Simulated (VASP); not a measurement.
Set up this calculation in VASP 6.6.1, as the native input.

```
Task                   : single point
Functional             : PBEsol
Potentials or basis    : VASP PAW PBE potentials, release 64 (Ca_sv, P, Ru_pv)
Cutoff                 : 520 eV
k mesh                 : 12 × 12 × 12
Occupations            : gaussian, width 0.1 eV
Spin                   : no spin polarisation
Dipole correction      : no
Further INCAR settings : ALGO = Normal; EDIFF = 1e-07; NBANDS = 32
```

The structure of CaP2Ru2 lies in POSCAR:

```
CaP2Ru2
1.0
   -2.0304600463      2.0304600463      5.0324834426
    2.0304600463     -2.0304600463      5.0324834426
    2.0304600463      2.0304600463     -5.0324834426
Ca P Ru
1 2 2
Direct
    0.0000000000      0.0000000000      0.0000000000
    0.6368124977      0.6368124977      0.0000000000
    0.3631875023      0.3631875023      0.0000000000
    0.7500000000      0.2500000000      0.5000000000
    0.2500000000      0.7500000000      0.5000000000
```

These files were run (other wordings do the same):

INCAR

```
  PREC = Accurate
  ENCUT = 520
  EDIFF = 1E-7
  ISMEAR = 0
  SIGMA = 0.1
  LREAL = False
  LASPH = True
  NELM = 60
  ALGO = Normal
  ISIF = 2
  LWAVE = False
  LCHARG = True
  GGA = PS
  LELF = True
  LVHAR = True
  NBANDS = 32
```

KPOINTS

```
Automatic mesh
0
Gamma
  12 12 12
```

Potentials or basis: VASP PAW PBE potentials, release 64 (Ca_sv, P, Ru_pv).

Launch:

```bash
$ cat potpaw_PBE.64/Ca_sv/POTCAR potpaw_PBE.64/P/POTCAR potpaw_PBE.64/Ru_pv/POTCAR > POTCAR
$ mpirun -np 1 vasp_std > vasp.out
```

Results of the run:

```
Pressure               : -4.8 GPa
Largest force          : 0.006 eV/Å
Band gap on the k mesh : zero (bands 24 and 25 overlap by 2.27 eV)
```

Caveat: the cell stands under tension; the PAW data sets were made with another functional, which shifts forces and pressure a little.

It took 7.2 min on 1 thread of Intel(R) Xeon(R) 6975P-C (Granite Rapids), with other jobs on the host, peak memory 0.61 GiB.
